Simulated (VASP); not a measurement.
# CeZn (Pm-3m) in VASP: further runs, part 2 of 2

VASP 6.6.1. Earlier steps stand in the parts before.

### 4 Single point, LDA, collinear spin, ferromagnetic start

The input, INCAR:

```
ALGO = Normal
EDIFF = 1E-7
ENCUT = 520
GGA = CA
ISIF = 2
ISMEAR = -1
ISPIN = 2
LASPH = True
LCHARG = False
LMAXMIX = 6
LORBIT = 11
LREAL = False
LWAVE = False
MAGMOM = 1 0
NBANDS = 23
NELM = 150
PREC = Accurate
SIGMA = 0.05
```

The input, KPOINTS:

```
k-points
0
Gamma
  9 9 9
```

The input, POSCAR:

```
CeZn
1.0
    3.5040072980      0.0000000000      0.0000000000
    0.0000000000      3.5040072980      0.0000000000
    0.0000000000      0.0000000000      3.5040072980
Ce Zn
1 1
Direct
    0.5000000000      0.5000000000      0.5000000000
    0.0000000000      0.0000000000      0.0000000000
```

Potentials or basis: VASP PAW LDA potentials, release 64 (Ce, Zn).

The run is started by

```console
> cat potpaw_LDA.64/Ce/POTCAR potpaw_LDA.64/Zn/POTCAR > POTCAR
> mpirun -np 1 vasp_std > vasp.out
```

OUTCAR:

```text
EDIFF = 1E-7
   ENCUT = 520
   GGA = CA
   ISIF = 2
   ISMEAR = -1
   ISPIN = 2
   LASPH = True
   LORBIT = 11
   LREAL = False
   NELM = 150
   PREC = Accurate

 ion  position               nearest neighbor table
   1  0.500  0.500  0.500-   2 3.03   2 3.03   2 3.03   2 3.03   2 3.03   2 3.03   2 3.03   2 3.03

   2  0.000  0.000  0.000-   1 3.03   1 3.03   1 3.03   1 3.03   1 3.03   1 3.03   1 3.03   1 3.03

  LATTYP: Found a simple cubic cell.
 ALAT       =     3.5040072980

  Lattice vectors:

 A1 = (   3.5040072980,   0.0000000000,   0.0000000000)
 A2 = (   0.0000000000,   3.5040072980,   0.0000000000)
 A3 = (   0.0000000000,   0.0000000000,   3.5040072980)

Analysis of symmetry for initial positions (statically):
=====================================================================
 Subroutine PRICEL returns:
 Original cell was already a primitive cell.

 Routine SETGRP: Setting up the symmetry group for a
 simple cubic supercell.

 Subroutine GETGRP returns: Found 48 space group operations
 (whereof 48 operations were pure point group operations)
 out of a pool of 48 trial point group operations.

The static configuration has the point symmetry O_h .

Analysis of symmetry for dynamics (positions and initial velocities):
=====================================================================
 Subroutine PRICEL returns:
 Original cell was already a primitive cell.

 Routine SETGRP: Setting up the symmetry group for a
 simple cubic supercell.

 Subroutine GETGRP returns: Found 48 space group operations
 (whereof 48 operations were pure point group operations)
 out of a pool of 48 trial point group operations.

The dynamic configuration has the point symmetry O_h .

Analysis of structural, dynamic, and magnetic symmetry:
=====================================================================
 Subroutine PRICEL returns:
 Original cell was already a primitive cell.

 Routine SETGRP: Setting up the symmetry group for a
 simple cubic supercell.

 Subroutine GETGRP returns: Found 48 space group operations
[... 145 lines left out ...]
  ext. energy  EPLUGINS =         0.00000000
  ---------------------------------------------------
  free energy    TOTEN  =        -8.92800174 eV

  energy without entropy =       -8.89326506  energy(sigma->0) =       -8.91063340

 E-fermi :   6.4454     XC(G=0): -11.4788

 val. band max:        6.4397493473   @ k =   0.3333   0.3333   0.0000
 cond. band min:       6.4500811394   @ k =   0.4444   0.1111   0.0000
 fundamental gap:      0.0103317921
 Fermi energy:         6.4453940738

 spin component 1

 k-point     1 :       0.0000    0.0000    0.0000
  band No.  band energies     occupation
      1     -27.9647      1.00000
      2     -10.3021      1.00000
      3     -10.3021      1.00000
      4     -10.3021      1.00000
      5      -0.8722      1.00000
      6      -0.8722      1.00000
[... 613 lines left out ...]
     22      10.3375      0.00000
     23      12.9877      0.00000

 [... further k-points ...]

 spin component 2

 k-point     1 :       0.0000    0.0000    0.0000
  band No.  band energies     occupation
      1     -27.9645      1.00000
      2     -10.3019      1.00000
      3     -10.3019      1.00000
      4     -10.3019      1.00000
      5      -0.8722      1.00000
      6      -0.8722      1.00000
[... 613 lines left out ...]
     22      10.3375      0.00000
     23      12.9878      0.00000

 [... further k-points ...]
[... 5 lines left out ...]
  --------------------------------------------------------------------------------------
  -------------------------------------------------------------------------------------
  Total        0.0412156      0.0412156      0.0412156     -0.0000000     -0.0000000      0.0000000
  in kB        1.5348887      1.5348887      1.5348887     -0.0000000     -0.0000000      0.0000000
  external PRESSURE =       1.5348887 kB  Pullay stress =       0.0000000 kB

 VOLUME and BASIS-vectors are now :
 -----------------------------------------------------------------------------
  energy-cutoff  :      520.00
  volume of cell :       43.02
      direct lattice vectors                 reciprocal lattice vectors
     3.504007298  0.000000000  0.000000000     0.285387533  0.000000000  0.000000000
     0.000000000  3.504007298  0.000000000     0.000000000  0.285387533  0.000000000
     0.000000000  0.000000000  3.504007298     0.000000000  0.000000000  0.285387533

 POSITION                                       TOTAL-FORCE (eV/Angst)
 -----------------------------------------------------------------------------------
      1.75200      1.75200      1.75200         0.000000      0.000000      0.000000
      0.00000      0.00000      0.00000         0.000000      0.000000      0.000000
 -----------------------------------------------------------------------------------
    total drift:                               -0.000000      0.000000      0.000000

  FREE ENERGIE OF THE ION-ELECTRON SYSTEM (eV)
  ---------------------------------------------------
  free  energy   TOTEN  =        -8.9280017417 eV

  energy  without entropy=       -8.8932650551  energy(sigma->0) =       -8.91063340

 total charge

# of ion       s       p       d       f       tot
--------------------------------------------------
    1        2.069   5.637   1.021   1.029   9.756
    2        0.745   0.443   9.700   0.000  10.888
--------------------------------------------------
tot          2.814   6.080  10.721   1.029  20.644

 magnetization (x)

# of ion       s       p       d       f       tot
--------------------------------------------------
    1       -0.000  -0.000   0.000   0.000   0.000
    2       -0.000  -0.000   0.000   0.000  -0.000
--------------------------------------------------
tot         -0.000  -0.000   0.000   0.000   0.000
```

It took 88 s on 1 thread of Intel Xeon Platinum 8259CL at 2.50GHz (Skylake/Cascade Lake), shared host; peak memory 0.2 GiB.

What came out:

```yaml
Free_energy: -8.9280 eV
Pressure: 0.2 GPa
Band_gap_on_the_k_mesh: zero (filled and empty bands overlap)
Net_moment: 0.00 μB per cell
Valence_electrons_inside_the_program's_atomic_spheres: Ce 9.76; Zn 10.89
```

Caveat: the magnetic or orbital state may not be the lowest; spin-orbit coupling is left out, which moves the levels of the heavy elements; without U or exact exchange the f levels are misplaced, which can shift volumes. The state reached can hang on the start; a lower one may exist.
